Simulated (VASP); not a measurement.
# SmSb with r2SCAN + rVV10 + U: from relaxation to properties, part 8 of 11

Wanted: the relaxed cell of SmSb and its properties. The start is a cell from a database of measured crystal structures.

VASP 6.6.1, plane waves and PAW; the level of theory is named at each step.

Still holding for the runs below: The k-mesh is coarse for a metal. DFT+U on an f shell has many metastable occupations, and no search among them was made.

So far. Step 4 (Magnetic order: antiferromagnetic, q = (1/2, 1/2, 0)): The energy lies -342.2 meV an atom from the first pattern. The run ends antiferromagnetic with a largest moment of 4.89 μB, and the mesh shows no gap. Step 5 (The orders side by side): The session goes on in the lowest magnetic state found: antiferromagnetic, q = (1/2, 1/2, 0). The next one lies 319.4 meV an atom higher.

### Step 6. Full relaxation (r2SCAN + rVV10 + U) (continued)

Level of this step: r2SCAN with rVV10, DFT+U (Sm f 7 eV), spin-polarised from an antiferromagnetic start; plane waves and PAW (Sm, Sb) (VASP).

Parts of OUTCAR (step 6):

```text
   NELECT =      42.0000    total number of electrons

atom =   1  type =  1  l = 3

 onsite density matrix

spin component  1

  0.9903 -0.0000 -0.0004  0.0000 -0.0000 -0.0000  0.0000
 -0.0000  0.0007 -0.0000  0.0000 -0.0000  0.0000  0.0000
 -0.0004 -0.0000  0.9932  0.0000 -0.0000  0.0000 -0.0000
  0.0000  0.0000  0.0000  0.0221 -0.0000  0.0000 -0.0000
 -0.0000 -0.0000 -0.0000 -0.0000  0.9932 -0.0000  0.0004
 -0.0000  0.0000  0.0000  0.0000 -0.0000  0.9917 -0.0000
  0.0000  0.0000 -0.0000 -0.0000  0.0004 -0.0000  0.9903

spin component  2

  0.0027  0.0000  0.0013  0.0000  0.0000 -0.0000  0.0000
  0.0000  0.0002 -0.0000  0.0000 -0.0000  0.0000 -0.0000
  0.0013 -0.0000  0.0028  0.0000  0.0000 -0.0000  0.0000
  0.0000  0.0000  0.0000  0.0052  0.0000  0.0000 -0.0000
  0.0000 -0.0000  0.0000  0.0000  0.0028  0.0000 -0.0013
 -0.0000  0.0000 -0.0000  0.0000  0.0000  0.0013 -0.0000
  0.0000 -0.0000  0.0000 -0.0000 -0.0013 -0.0000  0.0027

 occupancies and eigenvectors

  o =  0.0002  v =  0.0000  0.0000  0.0000  0.0000  0.0000  0.0000  0.0000 -0.0000  1.0000  0.0000  0.0000  0.0000 -0.0000  0.0000      0.0000  0.0000  0.0000  0.0000  0.0000  0.0000  0.0000  0.0000  0.0000  0.0000  0.0000  0.0000  0.0000  0.0000
  o =  0.0007  v =  0.0000  1.0000  0.0000 -0.0000 -0.0000 -0.0000  0.0000  0.0000  0.0000  0.0000  0.0000  0.0000  0.0000  0.0000      0.0000  0.0000  0.0000  0.0000  0.0000  0.0000  0.0000  0.0000  0.0000  0.0000  0.0000  0.0000  0.0000  0.0000
  o =  0.0013  v =  0.0000  0.0000  0.0000  0.0000  0.0000  0.0000  0.0000  0.0000 -0.0000 -0.0000  0.0000  0.0000 -1.0000  0.0000      0.0000  0.0000  0.0000  0.0000  0.0000  0.0000  0.0000  0.0000  0.0000  0.0000  0.0000  0.0000  0.0000  0.0000
  o =  0.0015  v =  0.0000  0.0000  0.0000  0.0000  0.0000  0.0000  0.0000  0.0003  0.0000 -0.0003  0.0000 -0.6955 -0.0000 -0.7186      0.0000  0.0000  0.0000  0.0000  0.0000  0.0000  0.0000  0.0000  0.0000  0.0000  0.0000  0.0000  0.0000  0.0000
  o =  0.0015  v =  0.0000  0.0000  0.0000  0.0000  0.0000  0.0000  0.0000  0.7186 -0.0000 -0.6955  0.0000  0.0003  0.0000  0.0003      0.0000  0.0000  0.0000  0.0000  0.0000  0.0000  0.0000  0.0000  0.0000  0.0000  0.0000  0.0000  0.0000  0.0000
  o =  0.0041  v =  0.0000  0.0000  0.0000  0.0000  0.0000  0.0000  0.0000  0.0004 -0.0000  0.0004  0.0000  0.7186  0.0000 -0.6955      0.0000  0.0000  0.0000  0.0000  0.0000  0.0000  0.0000  0.0000  0.0000  0.0000  0.0000  0.0000  0.0000  0.0000
  o =  0.0041  v =  0.0000  0.0000  0.0000  0.0000  0.0000  0.0000  0.0000 -0.6955 -0.0000 -0.7186  0.0000  0.0004  0.0000 -0.0004      0.0000  0.0000  0.0000  0.0000  0.0000  0.0000  0.0000  0.0000  0.0000  0.0000  0.0000  0.0000  0.0000  0.0000
  o =  0.0052  v =  0.0000  0.0000  0.0000  0.0000  0.0000  0.0000  0.0000  0.0000 -0.0000  0.0000  1.0000 -0.0000  0.0000  0.0000      0.0000  0.0000  0.0000  0.0000  0.0000  0.0000  0.0000  0.0000  0.0000  0.0000  0.0000  0.0000  0.0000  0.0000
  o =  0.0221  v = -0.0000  0.0000 -0.0000  1.0000 -0.0000 -0.0000  0.0000  0.0000  0.0000  0.0000  0.0000  0.0000  0.0000  0.0000      0.0000  0.0000  0.0000  0.0000  0.0000  0.0000  0.0000  0.0000  0.0000  0.0000  0.0000  0.0000  0.0000  0.0000
  o =  0.9902  v =  0.9902 -0.0000  0.1396  0.0000  0.0000  0.0000 -0.0002  0.0000  0.0000  0.0000  0.0000  0.0000  0.0000  0.0000      0.0000  0.0000  0.0000  0.0000  0.0000  0.0000  0.0000  0.0000  0.0000  0.0000  0.0000  0.0000  0.0000  0.0000
  o =  0.9902  v = -0.0002  0.0000 -0.0000  0.0000  0.1396  0.0000 -0.9902  0.0000  0.0000  0.0000  0.0000  0.0000  0.0000  0.0000      0.0000  0.0000  0.0000  0.0000  0.0000  0.0000  0.0000  0.0000  0.0000  0.0000  0.0000  0.0000  0.0000  0.0000
  o =  0.9917  v = -0.0000  0.0000 -0.0000 -0.0000  0.0000  1.0000  0.0000  0.0000  0.0000  0.0000  0.0000  0.0000  0.0000  0.0000      0.0000  0.0000  0.0000  0.0000  0.0000  0.0000  0.0000  0.0000  0.0000  0.0000  0.0000  0.0000  0.0000  0.0000
[...]
o =  0.0041  v =  0.6955 -0.0000  0.7186 -0.0000  0.0000 -0.0000 -0.0000  0.0000  0.0000  0.0000  0.0000  0.0000  0.0000  0.0000      0.0000  0.0000  0.0000  0.0000  0.0000  0.0000  0.0000  0.0000  0.0000  0.0000  0.0000  0.0000  0.0000  0.0000
  o =  0.0052  v =  0.0000  0.0000  0.0000  1.0000 -0.0000  0.0000 -0.0000  0.0000  0.0000  0.0000  0.0000  0.0000  0.0000  0.0000      0.0000  0.0000  0.0000  0.0000  0.0000  0.0000  0.0000  0.0000  0.0000  0.0000  0.0000  0.0000  0.0000  0.0000
  o =  0.0221  v =  0.0000  0.0000  0.0000  0.0000  0.0000  0.0000  0.0000 -0.0000  0.0000  0.0000  1.0000 -0.0000 -0.0000 -0.0000      0.0000  0.0000  0.0000  0.0000  0.0000  0.0000  0.0000  0.0000  0.0000  0.0000  0.0000  0.0000  0.0000  0.0000
  o =  0.9902  v =  0.0000  0.0000  0.0000  0.0000  0.0000  0.0000  0.0000 -0.0004  0.0000 -0.0001  0.0000 -0.1396  0.0000  0.9902      0.0000  0.0000  0.0000  0.0000  0.0000  0.0000  0.0000  0.0000  0.0000  0.0000  0.0000  0.0000  0.0000  0.0000
  o =  0.9902  v =  0.0000  0.0000  0.0000  0.0000  0.0000  0.0000  0.0000  0.9902 -0.0000  0.1396  0.0000 -0.0001  0.0000  0.0004      0.0000  0.0000  0.0000  0.0000  0.0000  0.0000  0.0000  0.0000  0.0000  0.0000  0.0000  0.0000  0.0000  0.0000
  o =  0.9917  v =  0.0000  0.0000  0.0000  0.0000  0.0000  0.0000  0.0000 -0.0000  0.0000 -0.0000  0.0000 -0.0000  1.0000 -0.0000      0.0000  0.0000  0.0000  0.0000  0.0000  0.0000  0.0000  0.0000  0.0000  0.0000  0.0000  0.0000  0.0000  0.0000
  o =  0.9933  v =  0.0000  0.0000  0.0000  0.0000  0.0000  0.0000  0.0000  0.1396  0.0000 -0.9902 -0.0000  0.0008 -0.0000  0.0001      0.0000  0.0000  0.0000  0.0000  0.0000  0.0000  0.0000  0.0000  0.0000  0.0000  0.0000  0.0000  0.0000  0.0000
  o =  0.9933  v =  0.0000  0.0000  0.0000  0.0000  0.0000  0.0000  0.0000 -0.0001 -0.0000  0.0008 -0.0000  0.9902  0.0000  0.1396      0.0000  0.0000  0.0000  0.0000  0.0000  0.0000  0.0000  0.0000  0.0000  0.0000  0.0000  0.0000  0.0000  0.0000

 E-fermi :   4.7091

 spin component 1
 k-point     1 :       0.0000    0.0000    0.0000
  band No.  band energies     occupation
    ...
     15      -1.8616      1.00000
     16       2.2395      1.00000
     17       4.2084      1.00000
     18       4.2084      1.00000
     19       4.5291      1.00000
     20       4.7999      0.00511
     21       5.4109      0.00000
     22       5.4109      0.00000
     23       5.8649      0.00000
     24       5.9918      0.00000
    ...

 k-point     2 :       0.2000    0.0000    0.0000
  band No.  band energies     occupation
    ...
     17       2.6941      1.00000
     18       3.6449      1.00000
     19       3.6521      1.00000
     20       4.1904      1.00000
     21       4.2720      1.00000
     22       5.5093      0.00000
     23       5.7374      0.00000
     24       5.8875      0.00000
     25       6.1939      0.00000
     26       6.8073      0.00000
    ...

  Total        0.0288889      0.0288889      0.0157832      0.0000000      0.0000000      0.0000000
  in kB        0.3693193      0.3693193      0.2017740      0.0000000      0.0000000      0.0000000
  external PRESSURE =       0.3134709 kB  Pullay stress =       0.0000000 kB

 POSITION                                       TOTAL-FORCE (eV/Angst)
 -----------------------------------------------------------------------------------
     -0.00000     -0.00000      3.13903         0.000000      0.000000      0.000000
     -0.00000      3.15931     -0.00000         0.000000     -0.000000      0.000000
     -0.00000      0.00000     -0.00000        -0.000000     -0.000000      0.000000
     -0.00000      3.15931      3.13903        -0.000000      0.000000     -0.000000
 -----------------------------------------------------------------------------------
    total drift:                                0.000000     -0.000000     -0.000000

  FREE ENERGIE OF THE ION-ELECTRON SYSTEM (eV)
  ---------------------------------------------------
  free  energy   TOTEN  =      -126.5420733040 eV

  energy  without entropy=     -126.5409245960  energy(sigma->0) =     -126.54149895

 reached required accuracy - stopping structural energy minimisation

 magnetization (x)
# of ion       s       p       d       f       tot
--------------------------------------------------
    1       -0.026  -0.148   0.106   4.959   4.891
    2        0.026   0.148  -0.106  -4.959  -4.891
    3        0.004   0.026  -0.001   0.000   0.029
    4       -0.004  -0.026   0.001   0.000  -0.029
--------------------------------------------------
tot          0.000   0.000   0.000   0.000   0.000

[... 7 parts as in an earlier step ...]

[... 10 further parts left out ...]
```

CONTCAR:

```
SmSb
   1.00000000000000
     3.1593063898541165    3.1593063898541165   -0.0000000000000000
    -3.1593063898541165    3.1593063898541165    0.0000000000000000
    -0.0000000000000000   -0.0000000000000000    6.2780620085317800
  Sm              Sb
     2     2
Direct
     0.0000000000000000    0.0000000000000000    0.5000000000000000
     0.5000000000000000    0.5000000000000000    0.0000000000000000
     0.0000000000000000    0.0000000000000000    0.0000000000000000
     0.5000000000000000    0.5000000000000000    0.5000000000000000
```

The magnetic order is the lowest of the few collinear ones that converged above; longer or canted patterns were not tried. The cell is doubled for it, so bands and modes from the zone boundary of the chemical cell fold onto Γ and the labels are those of the larger cell. The run keeps the 16 symmetry operations of its start, so it cannot find a distortion of lower symmetry.

Relaxation path:

```
step  energy less that of the first step (eV)  largest force (eV/Å)  pressure (GPa)  volume (Å³)
   1                                   0.0000                0.0000            1.06       123.13
   2                                  -0.0059                0.0000           -0.60       126.77
   3                                  -0.0089                0.0000           -0.03       125.44
   4                                  -0.0089                0.0000            0.01       125.48
   5                                  -0.0081                0.0000           -0.38       126.13
   6                                  -0.0089                0.0000           -0.13       125.57
   7                                  -0.0090                0.0000            0.08       125.15
   8                                  -0.0090                0.0000            0.03       125.33
```

```
     cell as run  before  after  change
           a (Å)   4.432  4.468  +0.8 %
           b (Å)   4.432  4.468  +0.8 %
           c (Å)   6.268  6.278  +0.2 %
volume (Å³/atom)   30.78  31.33  +1.8 %
```

The relaxed structure:

```xyz
4
Lattice="3.1593 3.1593 0.0000 -3.1593 3.1593 0.0000 0.0000 0.0000 6.2781" Properties=species:S:1:pos:R:3 pbc="T T T"
Sm    0.0000    0.0000    3.1390
Sm    0.0000    3.1593    0.0000
Sb    0.0000    0.0000    0.0000
Sb    0.0000    3.1593    3.1390
```

Numbers from this step:

```yaml
free_energy_toten: -126.5421 eV
energy_at_zero_smearing: -126.5415 eV
fermi_energy: 4.709 eV
pressure: 0.03135 GPa
scf_cycles_over_all_ionic_steps: 129
```

It ends with forces that vanish by symmetry and a pressure of 0.03 GPa.

Wall times in the study that this comes from, which may hold more runs than are used here (VASP, r2SCAN+U+rVV10, spin-polarised, SmSb, cutoff 450 eV), all on 4 MPI ranks of Intel Xeon Platinum 8488C (Sapphire Rapids), shared host:

| run | atoms | k-mesh | runs | wall time |
| --- | --- | --- | --- | --- |
| SCF | 2 | 6×6×6 | 1 | 2.8 min |
| SCF | 4 | 6×6×6 | 1 | 20 min |
| SCF | 4 | 5×5×4 | 1 | 5.5 min |
| cell relaxation | 4 | 5×5×4 | 2 | 12 to 23 min each |

(Continued in part 9 of 11.)

[Lines on the potential files, build, host, timing and source positions are cut from VASP's logs without a mark.]

[Logs are printed without paths, hosts, clocks, repeated set-up lines and the standing remarks that a program may print on its own settings, such as how far it seeks lower states.]

[Hosts, paths, dates, database ids (printed as entryN), source tags and the programs' standing remarks are cut or masked in the printed files.]

[A measured line is paired with the nearest computed mode of its activity, which favours agreement.]

[In band tables of VASP the shares of atoms and orbitals are scaled to a sum of 1 inside the atoms' spheres.]
